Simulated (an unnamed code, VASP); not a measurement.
# CsTlF3 (Fm-3m): VASP beside the unnamed code, part 2 of 2

Aim: how closely do two programs agree when they are given the same cell, functional and k mesh? The cell is taken from a series of runs on this material, whose earlier steps may have relaxed, scaled, displaced or heated it; both programs get it as it stands.

VASP 6.6.1 and the unnamed code.

So far: The starting structure; VASP: relaxation of cell and atoms, PBEsol.

### Step 3. The unnamed code: relaxation of cell and atoms, PBEsol

Level of this step: the unnamed code beside VASP: Kohn-Sham DFT, plane waves, PBEsol (unnamed code).

The unnamed code runs on its default PAW (the set named soft_2) files.

The same cell, functional, mesh and smearing now go to the unnamed code.

input.yaml reads:

```yaml
crystal:
  lattice:
    - [0.0, 4.7799732, 4.7799732]
    - [4.7799732, 0.0, 4.7799732]
    - [4.7799732, 4.7799732, 0.0]
  atoms:
    - { symbol: Cs, position: [0.75, 0.75, 0.75] }
    - { symbol: Cs, position: [0.25, 0.25, 0.25] }
    - { symbol: Tl, position: [0.5, 0.5, 0.5] }
    - { symbol: Tl, position: [0.0, 0.0, 0.0] }
    - { symbol: F, position: [0.77234001, 0.22765999, 0.22765999] }
    - { symbol: F, position: [0.22765999, 0.22765999, 0.77234001] }
    - { symbol: F, position: [0.22765999, 0.77234001, 0.77234001] }
    - { symbol: F, position: [0.22765999, 0.77234001, 0.22765999] }
    - { symbol: F, position: [0.77234001, 0.22765999, 0.77234001] }
    - { symbol: F, position: [0.77234001, 0.77234001, 0.22765999] }
basis:
  ecutwfc: 420
  xc_grid: 2
hamiltonian:
  xc: pbesol
kpoints:
  mp_grid: { grid: [5, 5, 5] }
scf:
  occupations: { method: fermi_dirac, width: 0.01 }
  max_iter: 150
output:
  forces: true
  stress: true
relax:
  f_tol: 0.01
  max_steps: 60
  cell: {}
checkpoint:
  write: "../pbesol.run"
  compress: false
  write_wavefunctions: false
  write_every: 100000
```

Started as:

```console
dft run input.yaml --threads 1 --pin off --max-ram 2355MiB --backend cpu --events-out ev --progress --plain --runs-dir out
```

Numbers of over 12 decimals in the logs are rounded to 6 here.

Log:

```text
Engine: dft, aarch64-unknown-linux-gnu
Pseudopotentials: kind: paw
Pseudopotential: Cs, paw, valence charge 9, recommended cutoff 420 eV (normal), Cs.paw
Pseudopotential: Tl, paw, valence charge 13, recommended cutoff 420 eV (normal), Tl.paw
Pseudopotential: F, paw, valence charge 7, recommended cutoff 420 eV (normal), F.paw
Functional definition: PBEsol
  exchange = pbesol_x
  correlation = pbesol_c
Crystal: 10 atoms, lattice volume = 218.427 Å³
Basis set: ecut = 420 eV, 4279 PW (Γ), exchange–correlation on 96×96×96 points (8 copies of the dense FFT grid, shifted against one another)
Bands: 53, of which v1, the nominal top of the filled ones, is band 43 counted from 1 (42 counted from 0)
Symmetry: 48 space group operations
Space group: Fm-3m (ITA 225), of the structure as read, at distance tolerance 6.0e-5 Å
k-points: 10 of 125
Non-local potential: Cs, projectors of the file, l = 0: 3, l = 1: 2, l = 2: 2, l = 3: 2
Non-local potential: Tl, projectors of the file, l = 0: 2, l = 1: 2, l = 2: 2, l = 3: 1
Non-local potential: F, projectors of the file, l = 0: 2, l = 1: 2, l = 2: 1
PAW form: soft (Blöchl's): semilocal exchange-correlation on the pseudo side does not see the compensation charge
PAW frozen core: Cs, regenerated for the run's functional, and the local potential with it (the file was generated under x = pbe(κ = 0.804, μ = 0.219515), c = pbe(β = 0.066725))
PAW frozen core: Tl, regenerated for the run's functional, and the local potential with it (the file was generated under x = pbe(κ = 0.804, μ = 0.219515), c = pbe(β = 0.066725))
PAW frozen core: F, regenerated for the run's functional, and the local potential with it (the file was generated under x = pbe(κ = 0.804, μ = 0.219515), c = pbe(β = 0.066725))
PAW one-centre angular grid: Cs, 194 points (default); XC on 64 Gauss nodes
PAW one-centre angular grid: Tl, 590 points (default); XC on 64 Gauss nodes
PAW one-centre angular grid: F, 110 points (default); XC on 64 Gauss nodes
Initial density: superposition of atomic densities (neutral atoms: chi_scale 0, normalization atom), corrected by the library's trained network
Initial wavefunctions: pseudopotential atomic-orbital guess
Functional: x = pbesol(κ = 0.804, μ = 0.123457), c = pbesol(β = 0.046)
SCF iter   1: F=—  HF=-38571.168135 eV  |F-HF|=—  |Δ(HF+E_count)|=         —  Δρ=1.14e-2  dr2=1.88e-1  ethr=1.77e-3  ⟨swp⟩=7.6  Hψ=2200  notcnv=0  defer=2
preconditioner: auto → Resta (q_TF=auto, 2.336 Å⁻¹)  ε∞=3.6  [insulator: Δε(μ)=2.217 eV  Ē_g=14.479 eV  σ=0.010 eV  W_gap=1.00  n_scr=58 (ndim 8)  ℏωp=23.3 eV  f_vac=0.071  D(μ)=0.00/eV (n_scr^D=0)  ε∞_Penn≈3.6]
SCF iter   2: F=—  HF=-38571.121427 eV  |F-HF|=—  |Δ(HF+E_count)|=   4.67e-2  Δρ=3.05e-3  dr2=8.85e-3  ethr=2.18e-4  ⟨swp⟩=2.4  Hψ=1095  notcnv=0  defer=43
SCF iter   3: F=—  HF=-38571.119475 eV  |F-HF|=—  |Δ(HF+E_count)|=   1.95e-3  Δρ=8.17e-4  dr2=9.99e-4  ethr=1.03e-5  ⟨swp⟩=2.0  Hψ=954  notcnv=0  defer=45
SCF iter   4: F=—  HF=-38571.119610 eV  |F-HF|=—  |Δ(HF+E_count)|=   1.35e-4  Δρ=1.41e-4  dr2=4.12e-5  ethr=1.16e-6  ⟨swp⟩=2.0  Hψ=890  notcnv=0  defer=45
SCF iter   5: F=—  HF=-38571.119520 eV  |F-HF|=—  |Δ(HF+E_count)|=   9.01e-5  Δρ=2.41e-5  dr2=1.21e-6  ethr=4.79e-8  ⟨swp⟩=2.0  Hψ=733  notcnv=0  defer=45
SCF iter   6: F=-38571.119521 eV  HF=-38571.119521 eV  |F-HF|=2.53e-8  |Δ(HF+E_count)|=   1.26e-6  Δρ=3.96e-6  dr2=3.40e-8  ethr=1.16e-10  ⟨swp⟩=4.4  Hψ=1899  notcnv=0
SCF 1 converged in 6 iterations: F = -38571.119521 eV  dr2 = 3.40e-8
  greatest PAW one-centre occupation: 0.980 electrons in one spin orbital (limit 2), on the Tl atom at site 3 (counted from 0), in its partial waves of l = 2
relax step   1: F+E_penalty+E_count = -38571.11952107 eV  Δ(F+E_penalty+E_count) = +0.000e0 eV  max|allowed force component| = 6.235e-2 eV/Å  Δτ_max = 0.0000 Å  P = -0.129 GPa  Ω = 218.427 Å³  (6 SCF iters, dr2 threshold 1.00e-7 eV, accepted)
[...]
relax step   2: F+E_penalty+E_count = -38571.12630332 eV  Δ(F+E_penalty+E_count) = -6.782e-3 eV  max|allowed force component| = 1.339e-2 eV/Å  Δτ_max = 0.0106 Å  P = +0.088 GPa  Ω = 216.347 Å³  energy of the carried Pulay correction = +4.935e-3 eV  (6 SCF iters, dr2 threshold 2.43e-7 eV, accepted)
[...]
relax step   3: F+E_penalty+E_count = -38571.12509516 eV  Δ(F+E_penalty+E_count) = +1.208e-3 eV  max|allowed force component| = 1.129e-3 eV/Å  Δτ_max = 0.0025 Å  P = +0.004 GPa  Ω = 216.968 Å³  energy of the carried Pulay correction = +3.457e-3 eV  (6 SCF iters, dr2 threshold 1.92e-8 eV, accepted)
[...]
relax step   4: F+E_penalty+E_count = -38571.12132278 eV  Δ(F+E_penalty+E_count) = +3.772e-3 eV  max|allowed force component| = 1.243e-3 eV/Å  Δτ_max = 0.0000 Å  P = -0.028 GPa  Ω = 216.968 Å³  stress off target by 2.76e-2 GPa  SCF on the basis re-selected at this cell (its energy is not comparable with the rows above)  (5 SCF iters)
basis re-selected at this cell: Δ(F+E_penalty+E_count) = +3.772e-3 eV, ΔP = -0.032 GPa vs the last step (what re-selecting the basis moved, of the pressure what is left beyond the Pulay correction that the steps carried, after the strain that the cell walked since its last selection, with what the two solves' SCF thresholds leave and, on support functions, any second-order correction that the steps lacked; it is no m [...]
SCF converged after 5 iterations
Free energy (F): -38571.121323 eV
Harris-Foulkes:  -38571.121323 eV  (|F-HF|=7.28e-12)
Internal energy: -38571.121323 eV  (E = F + TS)
E sigma→0 (E₀):  -38571.121323 eV
Fermi energy:    5.318763 eV
--- Per-component energies (eV) ---
  E_band       = -352.845448
  E_kinetic    = 2193.008119
  E_local      = -6946.952570  (includes V_loc(G=0)·N_el)
  E_nonlocal   = 1147.135940
  E_hartree    = 2697.235543
  E_xc         = -1270.778990
  E_vxc        = -1140.269201  (∫ρ·V_xc dr)
  E_paw        = -31173.273993  (= ΣΔE_a)
  E_vpaw       = -1000.250934  (= ΣTr[D̂ρ^β])
  E_aug_tail   = 0.012189  (compensation charges beyond the density's cutoff)
  E_ewald      = -5218.127067
  E_core_change = 0.619506  (= ΣΔE_core)
  E_smearing   = -0.000000  (= −TS)
  E_closure    = 0.000000  (closes the sum)
  Σ components = -38571.121323   (vs F -38571.121323, Δ=0.00e0)
--- Forces (eV/Å), atoms counted from 1 ---
  atom   1  Cs     0.00000000    -0.00000000    -0.00000000
  atom   2  Cs    -0.00000000     0.00000000     0.00000000
  atom   3  Tl     0.00000000    -0.00000000     0.00000000
  atom   4  Tl    -0.00000000     0.00000000     0.00000000
  atom   5  F      0.00124310    -0.00000000    -0.00000000
  atom   6  F     -0.00000000    -0.00000000     0.00124310
  atom   7  F     -0.00124310     0.00000000     0.00000000
  atom   8  F      0.00000000     0.00124310     0.00000000
  atom   9  F      0.00000000    -0.00124310     0.00000000
  atom  10  F      0.00000000     0.00000000    -0.00124310
  max |Σ_I F_I| component: 1.52e-18 eV/Å
--- Stress (GPa, compression-positive) ---
       -0.027611      -0.000000      -0.000000
       -0.000000      -0.027611      -0.000000
       -0.000000      -0.000000      -0.027611
  P = ⅓ Tr σ = -0.0276 GPa (-0.276 kbar)
--- Relaxed structure (3 steps of the walk, 3 accepted, 1 SCFs on fresh bases) ---
  F+E_penalty+E_count = -38571.12132278 eV   max|allowed force component| = 1.243e-3 eV/Å   (the final SCF, on the basis selected at the relaxed cell)
  cell:  # Å, volume = 216.9679 Å³
    - [0, 4.769306, 4.769306]
    - [4.769306, 0, 4.769306]
    - [4.769306, 4.769306, 0]
  atoms:
    - { symbol: Cs, position: [0.750000, 0.750000, 0.750000] }
    - { symbol: Cs, position: [0.250000, 0.250000, 0.250000] }
    - { symbol: Tl, position: [0.500000, 0.500000, 0.500000] }
    - { symbol: Tl, position: [0, 0, 0] }
    - { symbol: F, position: [0.771493, 0.228507, 0.228507] }
    - { symbol: F, position: [0.228507, 0.228507, 0.771493] }
    - { symbol: F, position: [0.228507, 0.771493, 0.771493] }
    - { symbol: F, position: [0.228507, 0.771493, 0.228507] }
    - { symbol: F, position: [0.771493, 0.228507, 0.771493] }
    - { symbol: F, position: [0.771493, 0.771493, 0.228507] }
```

The job ended after 17 s (1 thread of Arm Neoverse V2, shared host; peak memory 0.51 GiB).

### Step 4. Comparison

Known differences besides the potentials themselves: the cutoff is 420 eV in the unnamed code and 600 eV in VASP; the unnamed code makes its cores anew for this functional, VASP keeps those of its PBE data sets; the unnamed code adds a Pulay correction to the stress that steers its cell, VASP none. Total energies have different zeros and are not compared.

The two programs side by side:

| quantity | unnamed code | VASP | difference |
| --- | --- | --- | --- |
| volume (Å³) | 216.97 | 216.01 | +0.44 % |
| edge a after relaxation, in the typed setting (Å) | 6.745 | 6.735 | +0.15 % |

### Step 5. What came out

```json
{"difference in volume (relaxation of cell and atoms, PBEsol)": "0.44 %"}
```

What this shows: The difference in volume is 0.44 % (relaxation of cell and atoms, PBEsol), within the 1.2 % picked in this series as the mark of a large difference, as far as the stopping tolerances let one tell. How closely two codes agree says nothing of how well the functional describes the real material.

[Lines on the potential files, build, host, timing and source positions are cut from VASP's logs without a mark.]

[Logs are printed without paths, hosts, clocks, repeated set-up lines and the standing remarks that a program may print on its own settings, such as how far it seeks lower states.]

[Hosts, paths, dates, database ids (printed as entryN), source tags and the programs' standing remarks are cut or masked in the printed files.]

[VASP runs that did not converge can be left out without a line of their own.]
